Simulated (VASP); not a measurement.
# FeAs (Westerveldite): structure and properties in VASP, part 5 of 9

What structure and properties does LDA + U give FeAs (Westerveldite), and how near are they to the measured ones? The start is a cell from a database of measured crystal structures.

VASP 6.6.1; LDA, DFT+U (Fe d 5 eV), spin-polarised from a ferromagnetic start; plane waves and PAW (Fe, As).

Still holding for the runs below: The magnetic state follows from one typed start and may not be the lowest. Experiment finds antiferromagnetic order in this phase (below 69.6 K, arxiv:1012.5311), so this ferromagnetic run describes another state. The k-mesh is coarse for a metal.

So far. Step 3 (Second relaxation): It ends with a largest force of 0.009 eV/Å and a pressure of -0.03 GPa. Step 4 (Single point with fields (LDA + U)): In this run the pressure is -0.01 GPa, small enough to go on. The relaxed cell has a, b, c = 5.714, 3.554, 6.055 Å (conventional setting).

The database entry behind the starting cell differs from later determinations by our own check (old inner coordinates), so it need not match the best structure at ambient conditions.

### Step 5. Band structure (LDA + U)

The mesh alone shows little of the dispersion and can miss band extrema, so KPOINTS_OPT adds a path through the symmetry points after the self-consistent cycle.

File INCAR:

```
SYSTEM = FeAs
PREC = Accurate
ENCUT = 400
EDIFF = 1E-06
NELM = 100
ISMEAR = 0
SIGMA = 0.05
LREAL = .FALSE.
ALGO = Normal
GGA = CA
NBANDS = 57
ISPIN = 2
MAGMOM = 3.135 3.135 3.135 3.135 -0.111 -0.111 -0.111 -0.111
LDAU = .TRUE.
LDAUTYPE = 2
LDAUL = 2 -1
LDAUU = 5 0
LDAUJ = 0 0
LDAUPRINT = 1
LASPH = .TRUE.
LMAXMIX = 4
LORBIT = 11
LWAVE = .FALSE.
LCHARG = .FALSE.
KPAR = 4
```

File POSCAR:

```
FeAs
1.0
    5.7143988984      0.0000000000      0.0000000000
    0.0000000000      3.5539098179      0.0000000000
    0.0000000000      0.0000000000      6.0547204934
Fe As
4 4
Direct
    0.9890380728      0.7500000000      0.1942537985
    0.0109619272      0.2500000000      0.8057462015
    0.5109619272      0.2500000000      0.6942537985
    0.4890380728      0.7500000000      0.3057462015
    0.8061641613      0.7500000000      0.5828308464
    0.1938358387      0.2500000000      0.4171691536
    0.6938358387      0.2500000000      0.0828308464
    0.3061641613      0.7500000000      0.9171691536
```

File KPOINTS:

```
Automatic mesh
0
Gamma
4 6 4
0 0 0
```

File KPOINTS_OPT:

```
Line mode
12
Line-mode
Reciprocal
  0.00000000   0.00000000   0.00000000 GAMMA
  0.00000000  -0.50000000   0.00000000 X

  0.00000000  -0.50000000   0.00000000 X
 -0.50000000  -0.50000000   0.00000000 S

 -0.50000000  -0.50000000   0.00000000 S
 -0.50000000   0.00000000   0.00000000 Y

 -0.50000000   0.00000000   0.00000000 Y
  0.00000000   0.00000000   0.00000000 GAMMA

  0.00000000   0.00000000   0.00000000 GAMMA
  0.00000000   0.00000000  -0.50000000 Z

  0.00000000   0.00000000  -0.50000000 Z
  0.00000000  -0.50000000  -0.50000000 U

  0.00000000  -0.50000000  -0.50000000 U
 -0.50000000  -0.50000000  -0.50000000 R

 -0.50000000  -0.50000000  -0.50000000 R
 -0.50000000   0.00000000  -0.50000000 T

 -0.50000000   0.00000000  -0.50000000 T
  0.00000000   0.00000000  -0.50000000 Z

 -0.50000000   0.00000000   0.00000000 Y
 -0.50000000   0.00000000  -0.50000000 T

  0.00000000  -0.50000000  -0.50000000 U
  0.00000000  -0.50000000   0.00000000 X

 -0.50000000  -0.50000000   0.00000000 S
 -0.50000000  -0.50000000  -0.50000000 R
```

PAW data sets: Fe and As (LDA family, release 64).

Run with:

```bash
> mpirun -np 4 vasp_std
```

The program printed:

```text
[... set-up lines as in an earlier step ...]
 entering main loop
       N       E                     dE             d eps       ncg     rms          rms(c)
DAV:   1     0.359674450179E+03    0.35967E+03   -0.16391E+04  8208   0.791E+02
DAV:   2    -0.652201274449E+01   -0.36620E+03   -0.33352E+03  8266   0.221E+02
DAV:   3    -0.463432285487E+02   -0.39821E+02   -0.36598E+02  9559   0.842E+01
DAV:   4    -0.476087813449E+02   -0.12656E+01   -0.12554E+01  9965   0.155E+01
DAV:   5    -0.476262255110E+02   -0.17444E-01   -0.17441E-01  9624   0.165E+00    0.278E+01
DAV:   6    -0.477719791245E+02   -0.14575E+00   -0.35120E+01 10087   0.849E+01    0.346E+01
DAV:   7    -0.430145136204E+02    0.47575E+01   -0.13243E+01 10162   0.488E+01    0.101E+01
DAV:   8    -0.434040559106E+02   -0.38954E+00   -0.13216E+00 11337   0.544E+00    0.585E+00
DAV:   9    -0.436702578681E+02   -0.26620E+00   -0.15558E+00 12382   0.592E+00    0.270E+00
DAV:  10    -0.438385836888E+02   -0.16833E+00   -0.32418E-01 11637   0.237E+00    0.229E+00
DAV:  11    -0.440977343669E+02   -0.25915E+00   -0.64299E-01 11875   0.398E+00    0.155E+00
DAV:  12    -0.442393325258E+02   -0.14160E+00   -0.31852E-01 10996   0.296E+00    0.721E-01
DAV:  13    -0.442585238056E+02   -0.19191E-01   -0.42559E-02 10324   0.146E+00    0.323E-01
DAV:  14    -0.442591006666E+02   -0.57686E-03   -0.89136E-03 10178   0.658E-01    0.194E-01
DAV:  15    -0.442606701362E+02   -0.15695E-02   -0.17559E-03 10916   0.257E-01    0.109E-01
DAV:  16    -0.442611956011E+02   -0.52546E-03   -0.79495E-04 11651   0.161E-01    0.572E-02
DAV:  17    -0.442613638666E+02   -0.16827E-03   -0.26251E-04 11273   0.947E-02    0.390E-02
DAV:  18    -0.442614812211E+02   -0.11735E-03   -0.39027E-04 11418   0.122E-01    0.304E-02
DAV:  19    -0.442615547082E+02   -0.73487E-04   -0.18107E-04 11836   0.855E-02    0.148E-02
DAV:  20    -0.442615741149E+02   -0.19407E-04   -0.85479E-05 11333   0.520E-02    0.908E-03
DAV:  21    -0.442615780627E+02   -0.39479E-05   -0.19586E-05  9758   0.233E-02    0.388E-03
DAV:  22    -0.442615788123E+02   -0.74960E-06   -0.34732E-06  6318   0.904E-03
   1 F= -.44261579E+02 E0= -.44259933E+02  d E =-.329233E-02  mag=    11.7873
 Start KPOINTS_OPT (optional k-point list driver)
k-point batch [1-36\144]
       N       E                     dE             ncg
DAV:   1     0.171944552063E+05   -0.22295E+05     8208
DAV:   2     0.434231533517E+04   -0.12852E+05     8305
DAV:   3     0.297820268961E+04   -0.13641E+04     9578
DAV:   4     0.293535205505E+04   -0.42851E+02     9902
DAV:   5     0.293476640774E+04   -0.58565E+00     9640
DAV:   6     0.293475328232E+04   -0.13125E-01     9981
DAV:   7     0.293475287648E+04   -0.40584E-03     9688
DAV:   8     0.293475286161E+04   -0.14869E-04     8760
DAV:   9     0.293475286090E+04   -0.70687E-06     6271
[...]
k-point batch [109-144\144]
       N       E                     dE             ncg
DAV:   1     0.173358375441E+05   -0.28367E+05     8208
DAV:   2     0.436504678609E+04   -0.12971E+05     8299
DAV:   3     0.299200604395E+04   -0.13730E+04     9551
DAV:   4     0.294970190618E+04   -0.42304E+02     9918
DAV:   5     0.294912378198E+04   -0.57812E+00     9536
DAV:   6     0.294911083048E+04   -0.12951E-01     9967
DAV:   7     0.294911042768E+04   -0.40281E-03     9567
DAV:   8     0.294911041269E+04   -0.14983E-04     8722
DAV:   9     0.294911041198E+04   -0.71653E-06     6279
```

It took 1.7 min on 4 MPI ranks of Intel Xeon 6975P-C (Granite Rapids), shared host; peak memory 2 GiB; 6.9 min of CPU time.

Parts of OUTCAR (step 5):

```text
   k-points           NKPTS =     36   k-points in BZ     NKDIM =     36   number of bands    NBANDS=     57

   NELECT =      52.0000    total number of electrons

atom =   1  type =  1  l = 2

 onsite density matrix

spin component  1

  0.9312  0.0015  0.0000 -0.0000  0.0000
  0.0015  0.9399  0.0000  0.0000 -0.0000
  0.0000  0.0000  0.9447  0.0103 -0.0063
 -0.0000  0.0000  0.0103  0.9349  0.0075
  0.0000 -0.0000 -0.0063  0.0075  0.9507

spin component  2

  0.5512 -0.2714 -0.0000  0.0000  0.0000
 -0.2714  0.6256 -0.0000 -0.0000  0.0000
 -0.0000 -0.0000  0.1242 -0.0704 -0.0322
  0.0000 -0.0000 -0.0704  0.1753 -0.0010
  0.0000  0.0000 -0.0322 -0.0010  0.1267

 occupancies and eigenvectors

  o =  0.0631  v =  0.0000  0.0000  0.0000  0.0000  0.0000  0.0000  0.0000  0.7750  0.4895  0.3998      0.0000  0.0000  0.0000  0.0000  0.0000  0.0000  0.0000  0.0000  0.0000  0.0000
  o =  0.1352  v =  0.0000  0.0000  0.0000  0.0000  0.0000  0.0000 -0.0000 -0.2262 -0.3758  0.8987      0.0000  0.0000  0.0000  0.0000  0.0000  0.0000  0.0000  0.0000  0.0000  0.0000
  o =  0.2279  v =  0.0000  0.0000  0.0000  0.0000  0.0000  0.0000 -0.0000  0.5901 -0.7869 -0.1805      0.0000  0.0000  0.0000  0.0000  0.0000  0.0000  0.0000  0.0000  0.0000  0.0000
  o =  0.3145  v =  0.0000  0.0000  0.0000  0.0000  0.0000 -0.7536 -0.6574 -0.0000  0.0000  0.0000      0.0000  0.0000  0.0000  0.0000  0.0000  0.0000  0.0000  0.0000  0.0000  0.0000
  o =  0.8623  v =  0.0000  0.0000  0.0000  0.0000  0.0000  0.6574 -0.7536 -0.0000  0.0000  0.0000      0.0000  0.0000  0.0000  0.0000  0.0000  0.0000  0.0000  0.0000  0.0000  0.0000
  o =  0.9248  v =  0.0000  0.0000 -0.5137  0.7825 -0.3520  0.0000  0.0000  0.0000  0.0000  0.0000      0.0000  0.0000  0.0000  0.0000  0.0000  0.0000  0.0000  0.0000  0.0000  0.0000
  o =  0.9310  v = -0.9856  0.1692  0.0000 -0.0000  0.0000  0.0000  0.0000  0.0000  0.0000  0.0000      0.0000  0.0000  0.0000  0.0000  0.0000  0.0000  0.0000  0.0000  0.0000  0.0000
  o =  0.9401  v = -0.1692 -0.9856 -0.0000  0.0000 -0.0000  0.0000  0.0000  0.0000  0.0000  0.0000      0.0000  0.0000  0.0000  0.0000  0.0000  0.0000  0.0000  0.0000  0.0000  0.0000
  o =  0.9508  v =  0.0000  0.0000 -0.7333 -0.6134 -0.2933  0.0000  0.0000  0.0000  0.0000  0.0000      0.0000  0.0000  0.0000  0.0000  0.0000  0.0000  0.0000  0.0000  0.0000  0.0000
  o =  0.9548  v =  0.0000 -0.0000  0.4454 -0.1074 -0.8889  0.0000  0.0000  0.0000  0.0000  0.0000      0.0000  0.0000  0.0000  0.0000  0.0000  0.0000  0.0000  0.0000  0.0000  0.0000

atom =   2  type =  1  l = 2

 onsite density matrix

spin component  1

spin component  2

  0.5512 -0.2714 -0.0000  0.0000 -0.0000
 -0.2714  0.6256 -0.0000 -0.0000  0.0000
 -0.0000 -0.0000  0.1242 -0.0704 -0.0322
  0.0000 -0.0000 -0.0704  0.1753 -0.0010
 -0.0000  0.0000 -0.0322 -0.0010  0.1267

 occupancies and eigenvectors

  o =  0.0631  v =  0.0000  0.0000  0.0000  0.0000  0.0000  0.0000  0.0000 -0.7750 -0.4895 -0.3998      0.0000  0.0000  0.0000  0.0000  0.0000  0.0000  0.0000  0.0000  0.0000  0.0000
  o =  0.1352  v =  0.0000  0.0000  0.0000  0.0000  0.0000  0.0000  0.0000 -0.2262 -0.3758  0.8987      0.0000  0.0000  0.0000  0.0000  0.0000  0.0000  0.0000  0.0000  0.0000  0.0000
  o =  0.2279  v =  0.0000  0.0000  0.0000  0.0000  0.0000  0.0000 -0.0000  0.5901 -0.7869 -0.1805      0.0000  0.0000  0.0000  0.0000  0.0000  0.0000  0.0000  0.0000  0.0000  0.0000
  o =  0.3145  v =  0.0000  0.0000  0.0000  0.0000  0.0000 -0.7536 -0.6574 -0.0000  0.0000 -0.0000      0.0000  0.0000  0.0000  0.0000  0.0000  0.0000  0.0000  0.0000  0.0000  0.0000
  o =  0.8623  v =  0.0000  0.0000  0.0000  0.0000  0.0000  0.6574 -0.7536 -0.0000  0.0000 -0.0000      0.0000  0.0000  0.0000  0.0000  0.0000  0.0000  0.0000  0.0000  0.0000  0.0000
  o =  0.9248  v =  0.0000 -0.0000  0.5137 -0.7825  0.3520  0.0000  0.0000  0.0000  0.0000  0.0000      0.0000  0.0000  0.0000  0.0000  0.0000  0.0000  0.0000  0.0000  0.0000  0.0000
[...]
atom =   4  type =  1  l = 2

 onsite density matrix

spin component  1

  0.9312 -0.0015 -0.0000 -0.0000 -0.0000
 -0.0015  0.9399  0.0000  0.0000  0.0000
 -0.0000  0.0000  0.9447 -0.0103 -0.0063
 -0.0000  0.0000 -0.0103  0.9349 -0.0075
 -0.0000  0.0000 -0.0063 -0.0075  0.9507

spin component  2

  0.5512  0.2714  0.0000  0.0000 -0.0000
  0.2714  0.6256 -0.0000 -0.0000  0.0000
  0.0000 -0.0000  0.1242  0.0704 -0.0322
  0.0000 -0.0000  0.0704  0.1753  0.0010
 -0.0000  0.0000 -0.0322  0.0010  0.1267

 occupancies and eigenvectors

  o =  0.0631  v =  0.0000  0.0000  0.0000  0.0000  0.0000  0.0000  0.0000 -0.7750  0.4895 -0.3998      0.0000  0.0000  0.0000  0.0000  0.0000  0.0000  0.0000  0.0000  0.0000  0.0000
  o =  0.1352  v =  0.0000  0.0000  0.0000  0.0000  0.0000  0.0000  0.0000 -0.2262  0.3758  0.8987      0.0000  0.0000  0.0000  0.0000  0.0000  0.0000  0.0000  0.0000  0.0000  0.0000
  o =  0.2279  v =  0.0000  0.0000  0.0000  0.0000  0.0000  0.0000 -0.0000  0.5901  0.7869 -0.1805      0.0000  0.0000  0.0000  0.0000  0.0000  0.0000  0.0000  0.0000  0.0000  0.0000
  o =  0.3145  v =  0.0000  0.0000  0.0000  0.0000  0.0000 -0.7536  0.6574  0.0000  0.0000 -0.0000      0.0000  0.0000  0.0000  0.0000  0.0000  0.0000  0.0000  0.0000  0.0000  0.0000
  o =  0.8623  v =  0.0000  0.0000  0.0000  0.0000  0.0000 -0.6574 -0.7536 -0.0000 -0.0000  0.0000      0.0000  0.0000  0.0000  0.0000  0.0000  0.0000  0.0000  0.0000  0.0000  0.0000
  o =  0.9248  v = -0.0000 -0.0000 -0.5137 -0.7825 -0.3520  0.0000  0.0000  0.0000  0.0000  0.0000      0.0000  0.0000  0.0000  0.0000  0.0000  0.0000  0.0000  0.0000  0.0000  0.0000
  o =  0.9310  v =  0.9856  0.1692 -0.0000 -0.0000 -0.0000  0.0000  0.0000  0.0000  0.0000  0.0000      0.0000  0.0000  0.0000  0.0000  0.0000  0.0000  0.0000  0.0000  0.0000  0.0000
  o =  0.9401  v =  0.1692 -0.9856 -0.0000 -0.0000 -0.0000  0.0000  0.0000  0.0000  0.0000  0.0000      0.0000  0.0000  0.0000  0.0000  0.0000  0.0000  0.0000  0.0000  0.0000  0.0000
  o =  0.9508  v =  0.0000 -0.0000 -0.7333  0.6134 -0.2933  0.0000  0.0000  0.0000  0.0000  0.0000      0.0000  0.0000  0.0000  0.0000  0.0000  0.0000  0.0000  0.0000  0.0000  0.0000
  o =  0.9548  v =  0.0000  0.0000 -0.4454 -0.1074  0.8889  0.0000  0.0000  0.0000  0.0000  0.0000      0.0000  0.0000  0.0000  0.0000  0.0000  0.0000  0.0000  0.0000  0.0000  0.0000

 E-fermi :   6.4787

 k-point     2 :       0.2500    0.0000    0.0000
  band No.  band energies     occupation
    ...
     26       2.4245      1.00000
     27       2.8926      1.00000
     28       4.8764      1.00000
     29       4.9021      1.00000
     30       6.4426      0.84605
     31       6.6253      0.00002
     32       7.4551      0.00000
     33       7.8900      0.00000
     34       7.9906      0.00000
     35       8.3950      0.00000
    ...

 k-point     3 :       0.5000    0.0000    0.0000
  band No.  band energies     occupation
    ...
     26       2.3849      1.00000
     27       4.3517      1.00000
     28       4.3517      1.00000
     29       6.1269      1.00000
     30       6.1269      1.00000
     31       6.5851      0.00131
     32       6.5851      0.00131
     33       8.0079      0.00000
     34       8.0079      0.00000
     35       8.1877      0.00000
    ...

  Total       -0.0127775     -0.0147228      0.0010926      0.0000000      0.0000000      0.0000000
  in kB       -0.1664889     -0.1918353      0.0142369      0.0000000      0.0000000      0.0000000
  external PRESSURE =      -0.1146958 kB  Pullay stress =       0.0000000 kB

 POSITION                                       TOTAL-FORCE (eV/Angst)
 -----------------------------------------------------------------------------------
      5.65176      2.66543      1.17615        -0.000553     -0.000000      0.005196
      0.06264      0.88848      4.87857         0.000553      0.000000     -0.005196
      2.91984      0.88848      4.20351         0.000553      0.000000      0.005196
      2.79456      2.66543      1.85121        -0.000553     -0.000000     -0.005196
      4.60674      2.66543      3.52888        -0.004087     -0.000000      0.007787
      1.10766      0.88848      2.52584         0.004087      0.000000     -0.007787
      3.96485      0.88848      0.50152         0.004087     -0.000000      0.007787
      1.74954      2.66543      5.55320        -0.004087      0.000000     -0.007787
 -----------------------------------------------------------------------------------
    total drift:                                0.000000     -0.000000      0.000000

  FREE ENERGIE OF THE ION-ELECTRON SYSTEM (eV)
  ---------------------------------------------------
  free  energy   TOTEN  =       -44.2615788123 eV

  energy  without entropy=      -44.2582864856  energy(sigma->0) =      -44.25993265

[... 17 parts as in an earlier step ...]

[... 6 further parts left out ...]
```

Spin-orbit coupling is off here; it would split degenerate levels.

This step gave:

| Item | Value |
| --- | --- |
| bands | 57 |
| pressure | -0.01147 GPa |

Spin up. The electronic bands at the labelled points (eV, zero at the Fermi level; # counts the bands kept):

| point | #25 | #26 | #27 | #28 | #29 | #30 | #31 | #32 |
| --- | --- | --- | --- | --- | --- | --- | --- | --- |
| Γ | -2.12 | -1.16 | 1.41 | 1.42 | 1.56 | 1.81 | 1.94 | 2.48 |
| 0.55 of the way | -1.98 | -1.63 | -1.46 | -1.35 | -0.82 | 1.20 | 1.50 | 1.63 |
| X | -2.89 | -2.89 | -0.78 | -0.78 | -0.33 | -0.33 | 0.08 | 0.08 |
| 0.45 of the way | -2.58 | -2.58 | -1.55 | -1.55 | -0.16 | -0.16 | 1.22 | 1.22 |
| S | -2.18 | -2.18 | -2.18 | -2.18 | 1.38 | 1.38 | 1.38 | 1.38 |
| 0.45 of the way | -1.94 | -1.94 | -0.79 | -0.79 | 0.67 | 0.67 | 2.06 | 2.06 |
| Y | -0.35 | -0.35 | 0.11 | 0.11 | 1.53 | 1.53 | 1.71 | 1.71 |
| 0.45 of the way | -1.45 | -0.06 | 0.12 | 0.88 | 1.33 | 1.53 | 1.91 | 1.93 |
| Γ | -2.12 | -1.16 | 1.41 | 1.42 | 1.56 | 1.81 | 1.94 | 2.48 |
| 0.45 of the way | -1.74 | -0.99 | 0.51 | 1.09 | 1.13 | 1.67 | 2.05 | 2.47 |
| Z | -0.70 | -0.70 | -0.51 | -0.51 | 1.61 | 1.61 | 2.40 | 2.40 |
| 0.45 of the way | -2.13 | -2.13 | -0.22 | -0.22 | 1.07 | 1.07 | 1.24 | 1.24 |
| U | -2.51 | -2.51 | -1.83 | -1.83 | 0.08 | 0.08 | 2.22 | 2.22 |
| 0.55 of the way | -1.40 | -1.40 | -0.87 | -0.87 | 0.59 | 0.59 | 1.42 | 1.42 |
| R | -0.16 | -0.16 | -0.16 | -0.16 | 0.53 | 0.53 | 0.53 | 0.53 |
| 0.45 of the way | -1.78 | -1.78 | -1.05 | -1.05 | 0.76 | 0.76 | 1.21 | 1.21 |
| T | -0.22 | -0.22 | -0.20 | -0.20 | 0.32 | 0.32 | 0.86 | 0.86 |
| 0.55 of the way | -0.69 | -0.69 | -0.42 | -0.42 | 1.34 | 1.34 | 1.86 | 1.86 |
| Z | -0.70 | -0.70 | -0.51 | -0.51 | 1.61 | 1.61 | 2.40 | 2.40 |
| jump to Y | -0.35 | -0.35 | 0.11 | 0.11 | 1.53 | 1.53 | 1.71 | 1.71 |
| 0.55 of the way | -0.41 | -0.41 | -0.06 | -0.06 | 0.91 | 0.91 | 1.31 | 1.31 |
| T | -0.22 | -0.22 | -0.20 | -0.20 | 0.32 | 0.32 | 0.86 | 0.86 |
| jump to U | -2.51 | -2.51 | -1.83 | -1.83 | 0.08 | 0.08 | 2.22 | 2.22 |
| 0.45 of the way | -2.93 | -2.93 | -1.54 | -1.54 | -0.02 | -0.02 | 1.20 | 1.20 |
| X | -2.89 | -2.89 | -0.78 | -0.78 | -0.33 | -0.33 | 0.08 | 0.08 |
| jump to S | -2.18 | -2.18 | -2.18 | -2.18 | 1.38 | 1.38 | 1.38 | 1.38 |

Of the projections kept (Fe, As), the largest for each band there; the rest of the weight can lie on other orbitals:

| point | #25 | #26 | #27 | #28 | #29 | #30 | #31 | #32 |
| --- | --- | --- | --- | --- | --- | --- | --- | --- |
| Γ | As 0.70 | Fe 0.65 | As 0.78 | As 0.67 | As 0.78 | As 0.79 | As 0.66 | As 0.63 |
| X | Fe 0.67 | Fe 0.67 | As 0.51 | As 0.51 | Fe 0.54 | Fe 0.54 | Fe 0.56 | Fe 0.56 |
| S | Fe 0.69 | Fe 0.69 | Fe 0.69 | Fe 0.69 | As 0.56 | As 0.56 | As 0.56 | As 0.56 |
| Y | As 0.57 | As 0.57 | As 0.58 | As 0.58 | As 0.66 | As 0.66 | As 0.72 | As 0.72 |
| Γ | As 0.70 | Fe 0.65 | As 0.78 | As 0.67 | As 0.78 | As 0.79 | As 0.66 | As 0.63 |
| Z | As 0.59 | As 0.59 | As 0.58 | As 0.58 | As 0.64 | As 0.64 | As 0.70 | As 0.70 |

Spin down. Electronic bands along the path, in eV, zero at the Fermi level; # counts the bands kept:

| point | #13 | #14 | #15 | #16 | #17 | #18 | #19 | #20 |
| --- | --- | --- | --- | --- | --- | --- | --- | --- |
| Γ | -0.92 | -0.78 | -0.45 | -0.27 | 0.27 | 0.39 | 0.56 | 1.05 |
| 0.55 of the way | -1.31 | -1.30 | -1.16 | -0.71 | 0.23 | 0.76 | 0.80 | 1.19 |
| X | -1.51 | -1.51 | -1.33 | -1.33 | 0.42 | 0.42 | 1.00 | 1.00 |
| 0.45 of the way | -1.50 | -1.50 | -1.47 | -1.47 | 0.70 | 0.70 | 1.12 | 1.12 |
| S | -1.59 | -1.59 | -1.59 | -1.59 | 1.21 | 1.21 | 1.21 | 1.21 |
| 0.45 of the way | -1.59 | -1.59 | -1.20 | -1.20 | 0.75 | 0.75 | 1.18 | 1.18 |
| Y | -1.19 | -1.19 | -0.92 | -0.92 | 0.07 | 0.07 | 1.05 | 1.05 |
| 0.45 of the way | -1.25 | -0.93 | -0.59 | -0.43 | -0.42 | 0.43 | 0.76 | 0.95 |
| Γ | -0.92 | -0.78 | -0.45 | -0.27 | 0.27 | 0.39 | 0.56 | 1.05 |
| 0.45 of the way | -0.76 | -0.68 | -0.52 | -0.36 | 0.29 | 0.33 | 0.34 | 0.48 |
| Z | -0.92 | -0.92 | -0.33 | -0.33 | 0.14 | 0.14 | 0.55 | 0.55 |
| 0.45 of the way | -1.23 | -1.23 | -0.99 | -0.99 | 0.35 | 0.35 | 0.90 | 0.90 |
| U | -1.44 | -1.44 | -1.30 | -1.30 | 0.42 | 0.42 | 0.92 | 0.92 |
| 0.55 of the way | -1.57 | -1.57 | -1.50 | -1.50 | 0.73 | 0.73 | 1.07 | 1.07 |
| R | -1.66 | -1.66 | -1.66 | -1.66 | 1.14 | 1.14 | 1.14 | 1.14 |
| 0.45 of the way | -1.89 | -1.89 | -1.38 | -1.38 | 0.58 | 0.58 | 0.98 | 0.98 |
| T | -1.33 | -1.33 | -1.07 | -1.07 | 0.11 | 0.11 | 0.53 | 0.53 |
| 0.55 of the way | -1.17 | -1.17 | -0.43 | -0.43 | -0.09 | -0.09 | 0.64 | 0.64 |
| Z | -0.92 | -0.92 | -0.33 | -0.33 | 0.14 | 0.14 | 0.55 | 0.55 |
| jump to Y | -1.19 | -1.19 | -0.92 | -0.92 | 0.07 | 0.07 | 1.05 | 1.05 |
| 0.55 of the way | -1.33 | -1.33 | -1.01 | -1.01 | 0.05 | 0.05 | 0.73 | 0.73 |
| T | -1.33 | -1.33 | -1.07 | -1.07 | 0.11 | 0.11 | 0.53 | 0.53 |
| jump to U | -1.44 | -1.44 | -1.30 | -1.30 | 0.42 | 0.42 | 0.92 | 0.92 |
| 0.45 of the way | -1.78 | -1.78 | -1.16 | -1.16 | 0.42 | 0.42 | 0.95 | 0.95 |
| X | -1.51 | -1.51 | -1.33 | -1.33 | 0.42 | 0.42 | 1.00 | 1.00 |
| jump to S | -1.59 | -1.59 | -1.59 | -1.59 | 1.21 | 1.21 | 1.21 | 1.21 |

Of the projections kept (Fe, As), the largest for each band there; the rest of the weight can lie on other orbitals:

| point | #13 | #14 | #15 | #16 | #17 | #18 | #19 | #20 |
| --- | --- | --- | --- | --- | --- | --- | --- | --- |
| Γ | Fe 0.91 | Fe 0.91 | Fe 0.97 | Fe 0.68 | Fe 0.98 | Fe 0.98 | Fe 0.95 | Fe 0.79 |
| X | Fe 0.81 | Fe 0.81 | Fe 0.82 | Fe 0.82 | Fe 0.95 | Fe 0.95 | Fe 0.98 | Fe 0.98 |
| S | Fe 0.87 | Fe 0.87 | Fe 0.87 | Fe 0.87 | Fe 0.96 | Fe 0.96 | Fe 0.96 | Fe 0.96 |
| Y | Fe 0.55 | Fe 0.55 | Fe 0.89 | Fe 0.89 | Fe 0.94 | Fe 0.94 | Fe 0.95 | Fe 0.95 |
| Γ | Fe 0.91 | Fe 0.91 | Fe 0.97 | Fe 0.68 | Fe 0.98 | Fe 0.98 | Fe 0.95 | Fe 0.79 |
| Z | Fe 0.58 | Fe 0.58 | Fe 0.94 | Fe 0.94 | Fe 0.87 | Fe 0.87 | Fe 0.78 | Fe 0.78 |

There is no gap at this level.

(Part 5 of 9 ends here.)

[Lines on the potential files, build, host, timing and source positions are cut from VASP's logs without a mark.]

[Logs are printed without paths, hosts, clocks, repeated set-up lines and the standing remarks that a program may print on its own settings, such as how far it seeks lower states.]

[Hosts, paths, dates, database ids (printed as entryN), source tags and the programs' standing remarks are cut or masked in the printed files.]

[A measured line is paired with the nearest computed mode of its activity, which favours agreement.]

[In band tables of VASP the shares of atoms and orbitals are scaled to a sum of 1 inside the atoms' spheres.]
